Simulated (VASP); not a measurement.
# Te2Au (P-3m1) in VASP: a series of runs, part 2 of 2

VASP 6.6.1. The steps go on from the part before.

## 3. Single point, r2SCAN (25.43 Å³/atom)

This run uses another cell than the first one, of 25.43 Å³/atom.

Contents of POSCAR:

```
Te2Au
1.0
    4.1505348373      0.0000000000      0.0000000000
   -2.0752674187      3.5944686084      0.0000000000
    0.0000000000      0.0000000000      5.1136287007
Te Au
2 1
Direct
    0.6666666667      0.3333333333      0.2902417407
    0.3333333333      0.6666666667      0.7097582593
    0.0000000000      0.0000000000      0.0000000000
```

Contents of INCAR.step1:

```
ALGO = Normal ; EDIFF = 1E-4
ENCUT = 520 ; GGA = PE
ISMEAR = 0 ; LASPH = True
LCHARG = False ; LREAL = False
LWAVE = True ; NBANDS = 18
NELM = 60 ; PREC = Accurate
SIGMA = 0.1
```

Contents of INCAR.step2:

```
ALGO = Normal ; EDIFF = 1E-6
ENCUT = 520 ; ISIF = 2
ISMEAR = 0 ; ISTART = 1
LASPH = True ; LCHARG = True
LELF = True ; LMIXTAU = True
LREAL = False ; LVHAR = True
LWAVE = False ; METAGGA = R2SCAN
NBANDS = 18 ; NELM = 60
PREC = Accurate ; SIGMA = 0.1
```

Contents of KPOINTS:

```
k-points
0
Gamma
  12 12 8
```

Potentials or basis: VASP PAW PBE potentials, release 64 (Te, Au).

The run is started by

```bash
$ cat potpaw_PBE.64/Te/POTCAR potpaw_PBE.64/Au/POTCAR > POTCAR
$ cp INCAR.step1 INCAR
$ mpirun -np 1 vasp_std > vasp.out
$ cp INCAR.step2 INCAR
$ mpirun -np 1 vasp_std > vasp.out
```

OUTCAR:

```text
EDIFF = 1E-6
   ENCUT = 520
   ISIF = 2
   ISMEAR = 0
   ISTART = 1
   LASPH = True
   LREAL = False
   METAGGA = R2SCAN
   NELM = 60
   PREC = Accurate

 ion  position               nearest neighbor table
   1  0.667  0.333  0.290-   3 2.82   3 2.82   3 2.82   2 3.22   2 3.22   2 3.22
   2  0.333  0.667  0.710-   3 2.82   3 2.82   3 2.82   1 3.22   1 3.22   1 3.22
   3  0.000  0.000  0.000-   1 2.82   2 2.82   1 2.82   2 2.82   1 2.82   2 2.82

  LATTYP: Found a hexagonal cell.
 ALAT       =     4.1505348373
 C/A-ratio  =     1.2320409058

  Lattice vectors:

 A1 = (   4.1505348373,   0.0000000000,   0.0000000000)
 A2 = (  -2.0752674187,   3.5944686084,   0.0000000000)
 A3 = (   0.0000000000,   0.0000000000,   5.1136287007)

Analysis of symmetry for initial positions (statically):
=====================================================================
 Subroutine PRICEL returns:
 Original cell was already a primitive cell.

 Routine SETGRP: Setting up the symmetry group for a
 hexagonal supercell.

[... 166 lines left out ...]

  energy without entropy =     -101.58724964  energy(sigma->0) =     -101.59036477

 E-fermi :   7.8962     XC(G=0): -11.0009

 val. band max:        7.8869608104   @ k =   0.0833   0.0833   0.0000
 cond. band min:       7.8984018152   @ k =  -0.0833   0.5000   0.2500
 fundamental gap:      0.0114410048
 Fermi energy:         7.8962154211

 k-point     1 :       0.0000    0.0000    0.0000
  band No.  band energies     occupation
      1      -6.3063      2.00000
      2      -2.5401      2.00000
      3       1.0706      2.00000
      4       1.7843      2.00000
      5       1.7843      2.00000
      6       3.0220      2.00000
[... 481 lines left out ...]
      5       2.2032      2.00000
      6       2.9443      2.00000
[... 10 lines left out ...]
     17      14.2391      0.00000
     18      14.4768      0.00000

 [... further k-points ...]

------------------------ aborting loop because EDIFF is reached ----------------------------------------

  FORCE on cell =-STRESS in cart. coord.  units (eV):
  Direction    XX          YY          ZZ          XY          YZ          ZX
  --------------------------------------------------------------------------------------
  -------------------------------------------------------------------------------------
  Total        1.1030166      1.1030166      1.0967256     -0.0000000      0.0000000      0.0000000
  in kB       23.1645928     23.1645928     23.0324747     -0.0000000      0.0000000      0.0000000
  external PRESSURE =      23.1205534 kB  Pullay stress =       0.0000000 kB

 VOLUME and BASIS-vectors are now :
 -----------------------------------------------------------------------------
  energy-cutoff  :      520.00
  volume of cell :       76.29
      direct lattice vectors                 reciprocal lattice vectors
     4.150534837  0.000000000  0.000000000     0.240932805  0.139102620  0.000000000
    -2.075267419  3.594468608  0.000000000     0.000000000  0.278205239  0.000000000
     0.000000000  0.000000000  5.113628701     0.000000000  0.000000000  0.195555849

 POSITION                                       TOTAL-FORCE (eV/Angst)
 -----------------------------------------------------------------------------------
      2.07527      1.19816      1.48419        -0.000000     -0.000000      0.000933
     -0.00000      2.39631      3.62944        -0.000000      0.000000     -0.000933
      0.00000      0.00000      0.00000         0.000000      0.000000      0.000000
 -----------------------------------------------------------------------------------
    total drift:                               -0.000000     -0.000000     -0.000000

  FREE ENERGIE OF THE ION-ELECTRON SYSTEM (eV)
  ---------------------------------------------------
  free  energy   TOTEN  =      -101.5934798975 eV

  energy  without entropy=     -101.5872496445  energy(sigma->0) =     -101.59036477
```

OUTCAR.step1:

```text
EDIFF = 1E-4
   ENCUT = 520
   GGA = PE
   ISMEAR = 0
[... 731 lines left out ...]
      2.07527      1.19816      1.48419        -0.000000      0.000000      0.079111
     -0.00000      2.39631      3.62944         0.000000     -0.000000     -0.079111
      0.00000      0.00000      0.00000        -0.000000      0.000000      0.000000
 -----------------------------------------------------------------------------------
    total drift:                               -0.000000     -0.000000     -0.000000

  FREE ENERGIE OF THE ION-ELECTRON SYSTEM (eV)
  ---------------------------------------------------
  free  energy   TOTEN  =        -9.6961388826 eV

  energy  without entropy=       -9.6890330677  energy(sigma->0) =       -9.69258598
```

OSZICAR.step1:

```text
N       E                     dE             d eps       ncg     rms          rms(c)
DAV:   1     0.110925955708E+03    0.11093E+03   -0.96165E+03  4740   0.107E+03
DAV:   2    -0.557073076079E+01   -0.11650E+03   -0.11317E+03  5680   0.202E+02
DAV:   3    -0.102328279728E+02   -0.46621E+01   -0.46072E+01  5680   0.399E+01
DAV:   4    -0.102935173751E+02   -0.60689E-01   -0.60643E-01  5860   0.492E+00
DAV:   5    -0.102947265792E+02   -0.12092E-02   -0.12092E-02  5652   0.637E-01    0.137E+01
DAV:   6    -0.975441505238E+01    0.54031E+00   -0.36134E+00  4876   0.181E+01    0.101E+01
DAV:   7    -0.970212869226E+01    0.52286E-01   -0.31849E-01  4838   0.565E+00    0.454E+00
DAV:   8    -0.969781933804E+01    0.43094E-02   -0.31751E-02  5210   0.104E+00    0.101E+00
DAV:   9    -0.969611670150E+01    0.17026E-02   -0.66072E-03  5248   0.816E-01    0.320E-01
DAV:  10    -0.969613888260E+01   -0.22181E-04   -0.63009E-04  5434   0.154E-01
   1 F= -.96961389E+01 E0= -.96925860E+01  d E =-.710581E-02
```

Run time: 3.1 min. Hardware: 1 thread of Intel Xeon 6975P-C (Granite Rapids), shared host; peak memory 0.33 GiB.

Results:

```
Free energy            : -101.5935 eV
Pressure               : 2.3 GPa
Band gap on the k mesh : zero (an odd number of electrons rules out a gap without spin polarisation)
```

Caveat: the PAW data sets were made with another functional, which shifts forces and pressure a little; spin-orbit coupling is left out, which moves the levels of the heavy elements; an odd number of electrons without spin polarisation forces a metal; a magnetic or distorted state may lie lower.

## 4. Single point, r2SCAN

This run uses another cell than the first one, of 26.22 Å³/atom.

Contents of POSCAR:

```
Te2Au
1.0
    4.1886601678      0.0000000000      0.0000000000
   -2.0943300839      3.6274861131      0.0000000000
    0.0000000000      0.0000000000      5.1762510282
Te Au
2 1
Direct
    0.6666666667      0.3333333333      0.2881403820
    0.3333333333      0.6666666667      0.7118596180
    0.0000000000      0.0000000000      0.0000000000
```

Contents of INCAR.step1:

```
PREC = Accurate ; ENCUT = 520
ISMEAR = 0 ; SIGMA = 0.1
LREAL = False ; LASPH = True
NELM = 60 ; NBANDS = 18
GGA = PE ; ALGO = Normal
EDIFF = 1E-4 ; LWAVE = True
LCHARG = False
```

Contents of INCAR.step2:

```
PREC = Accurate ; ENCUT = 520
EDIFF = 1E-6 ; ISMEAR = 0
SIGMA = 0.1 ; LREAL = False
LASPH = True ; NELM = 60
ALGO = Normal ; ISIF = 2
LWAVE = False ; LCHARG = False
METAGGA = R2SCAN ; LMIXTAU = True
NBANDS = 18 ; ISTART = 1
```

Contents of KPOINTS:

```
Automatic mesh
0
Gamma
  12 12 8
```

Potentials or basis: VASP PAW PBE potentials, release 64 (Te, Au).

The run is started by

```bash
$ cat potpaw_PBE.64/Te/POTCAR potpaw_PBE.64/Au/POTCAR > POTCAR
$ cp INCAR.step1 INCAR
$ mpirun -np 1 vasp_std > vasp.out
$ cp INCAR.step2 INCAR
$ mpirun -np 1 vasp_std > vasp.out
```

OUTCAR:

```text
PREC = Accurate
   ENCUT = 520
   EDIFF = 1E-6
   ISMEAR = 0
   LREAL = False
   LASPH = True
   NELM = 60
   ISIF = 2
   METAGGA = R2SCAN
   ISTART = 1

 ion  position               nearest neighbor table
   1  0.667  0.333  0.288-   3 2.84   3 2.84   3 2.84   2 3.26   2 3.26   2 3.26
   2  0.333  0.667  0.712-   3 2.84   3 2.84   3 2.84   1 3.26   1 3.26   1 3.26
   3  0.000  0.000  0.000-   1 2.84   2 2.84   2 2.84   1 2.84   1 2.84   2 2.84

  LATTYP: Found a hexagonal cell.
[... 699 lines left out ...]

  FORCE on cell =-STRESS in cart. coord.  units (eV):
  Direction    XX          YY          ZZ          XY          YZ          ZX
  --------------------------------------------------------------------------------------
  -------------------------------------------------------------------------------------
  Total       -0.0506257     -0.0506257     -0.0415930      0.0000000      0.0000000      0.0000000
  in kB       -1.0313004     -1.0313004     -0.8472956      0.0000000      0.0000000      0.0000000
  external PRESSURE =      -0.9699655 kB  Pullay stress =       0.0000000 kB

 VOLUME and BASIS-vectors are now :
 -----------------------------------------------------------------------------
  energy-cutoff  :      520.00
  volume of cell :       78.65
      direct lattice vectors                 reciprocal lattice vectors
     4.188660168  0.000000000  0.000000000     0.238739826  0.137836503  0.000000000
    -2.094330084  3.627486113  0.000000000     0.000000000  0.275673006  0.000000000
     0.000000000  0.000000000  5.176251028     0.000000000  0.000000000  0.193190012

 POSITION                                       TOTAL-FORCE (eV/Angst)
 -----------------------------------------------------------------------------------
      2.09433      1.20916      1.49149        -0.000000      0.000000      0.001681
     -0.00000      2.41832      3.68476         0.000000     -0.000000     -0.001681
      0.00000      0.00000      0.00000        -0.000000      0.000000      0.000000
 -----------------------------------------------------------------------------------
    total drift:                                0.000000     -0.000000      0.000000

  FREE ENERGIE OF THE ION-ELECTRON SYSTEM (eV)
  ---------------------------------------------------
  free  energy   TOTEN  =      -101.6096877568 eV

  energy  without entropy=     -101.6026601290  energy(sigma->0) =     -101.60617394
```

OSZICAR.step1:

```text
N       E                     dE             d eps       ncg     rms          rms(c)
DAV:   1     0.111534194659E+03    0.11153E+03   -0.95933E+03  4740   0.106E+03
DAV:   2    -0.543873485072E+01   -0.11697E+03   -0.11369E+03  5676   0.201E+02
DAV:   3    -0.102513482123E+02   -0.48126E+01   -0.47637E+01  5572   0.401E+01
DAV:   4    -0.103184379146E+02   -0.67090E-01   -0.66992E-01  5866   0.513E+00
DAV:   5    -0.103197491010E+02   -0.13112E-02   -0.13112E-02  5626   0.664E-01    0.129E+01
DAV:   6    -0.979137909441E+01    0.52837E+00   -0.36557E+00  4904   0.181E+01    0.961E+00
DAV:   7    -0.973494994278E+01    0.56429E-01   -0.32006E-01  4834   0.567E+00    0.440E+00
DAV:   8    -0.973100644041E+01    0.39435E-02   -0.36847E-02  5132   0.114E+00    0.102E+00
DAV:   9    -0.972914615334E+01    0.18603E-02   -0.75981E-03  5270   0.863E-01    0.376E-01
DAV:  10    -0.972915704542E+01   -0.10892E-04   -0.66658E-04  5346   0.158E-01
   1 F= -.97291570E+01 E0= -.97251542E+01  d E =-.800571E-02
```

It took 3 min on 1 thread of Intel Xeon 6975P-C (Granite Rapids), shared host; peak memory 0.34 GiB.

What came out:

```yaml
Free_energy: -101.6097 eV
Pressure: -0.1 GPa
Band_gap_on_the_k_mesh: zero (an odd number of electrons rules out a gap without spin polarisation)
```

Caveat: the PAW data sets were made with another functional, which shifts forces and pressure a little; spin-orbit coupling is left out, which moves the levels of the heavy elements; an odd number of electrons without spin polarisation forces a metal; a magnetic or distorted state may lie lower.

## 5. Single point, r2SCAN

This run uses another cell than the first one, of 26.22 Å³/atom.

POSCAR is that of step 4.

Contents of INCAR.step1:

```
SYSTEM = Te2Au
PREC = Accurate
ENCUT = 520
ISMEAR = 0
SIGMA = 0.1
LREAL = .FALSE.
LASPH = .TRUE.
NELM = 100
NBANDS = 18
GGA = PE
ALGO = Normal
EDIFF = 1E-4
LWAVE = .TRUE.
LCHARG = .FALSE.
```

Contents of INCAR.step2:

```
SYSTEM = Te2Au
PREC = Accurate
ENCUT = 520
EDIFF = 1E-6
ISMEAR = 0
SIGMA = 0.1
LREAL = .FALSE.
LASPH = .TRUE.
NELM = 100
ALGO = Normal
ISIF = 2
LWAVE = .FALSE.
LCHARG = .FALSE.
METAGGA = R2SCAN
LMIXTAU = .TRUE.
NBANDS = 18
ISTART = 1
```

Contents of KPOINTS:

```
regular mesh
0
G
  12 12 8
  0 0 0
```

The run is started by

```bash
$ cat potpaw_PBE.64/Te/POTCAR potpaw_PBE.64/Au/POTCAR > POTCAR
$ cp INCAR.step1 INCAR
$ mpirun -np 1 vasp_std > vasp.out
$ cp INCAR.step2 INCAR
$ mpirun -np 1 vasp_std > vasp.out
```

Run time: 4 min. Hardware: 1 thread of Intel Xeon 6975P-C (Granite Rapids), shared host; peak memory 0.34 GiB.

The run converged. Its results:

- Free energy: -101.6097 eV
- Pressure: -0.1 GPa
- Band gap on the k mesh: zero (an odd number of electrons rules out a gap without spin polarisation)

Levels at points of the mesh, in eV from the Fermi level:
```
           k point  band 8  band 9  band 10  band 11  band 12  band 13  band 14  band 15
(0.00, 0.00, 0.00)   -3.83   -0.45    -0.45    -0.36    -0.36     1.18     3.29     3.59
(0.50, 0.00, 0.00)   -3.73   -3.68    -3.51    -2.64    -0.98     1.94     3.84     4.98
(0.00, 0.00, 0.50)   -2.20   -2.04    -1.64    -1.64     1.37     1.37     4.53     4.99
(0.50, 0.00, 0.50)   -4.51   -4.28    -1.72    -0.95    -0.61     0.42     4.11     5.06
```

Caveat: the PAW data sets were made with another functional, which shifts forces and pressure a little; spin-orbit coupling is left out, which moves the levels of the heavy elements; an odd number of electrons without spin polarisation forces a metal; a magnetic or distorted state may lie lower.

## 6. The runs side by side

```tsv
cell	gap on the mesh (eV)	pressure (GPa)
a = 4.112, b = 4.112, c = 5.048 Å, angles 90.0, 90.0, 120.0°, 3 atoms, atomic positions A	none	5.2
a = 4.151, b = 4.151, c = 5.114 Å, angles 90.0, 90.0, 120.0°, 3 atoms, atomic positions B	none	2.3
a = 4.189, b = 4.189, c = 5.176 Å, angles 90.0, 90.0, 120.0°, 3 atoms, atomic positions C	none	-0.1
```

Alike in all rows: task single point; level r2SCAN; potentials or basis VASP PAW PBE potentials, release 64 (Te, Au); no spin polarisation; k mesh 12 × 12 × 8; cutoff (eV) 520; smearing gaussian 0.1 eV.

Caveats: the PAW data sets were made with another functional, which shifts forces and pressure a little; spin-orbit coupling is left out, which moves the levels of the heavy elements; an odd number of electrons without spin polarisation forces a metal; a magnetic or distorted state may lie lower; the cell stands under pressure (at least some runs).

Absolute energies hang on the potentials; compare differences alone.

The gap in the log of VASP goes by the Fermi energy; the results here count the filled bands.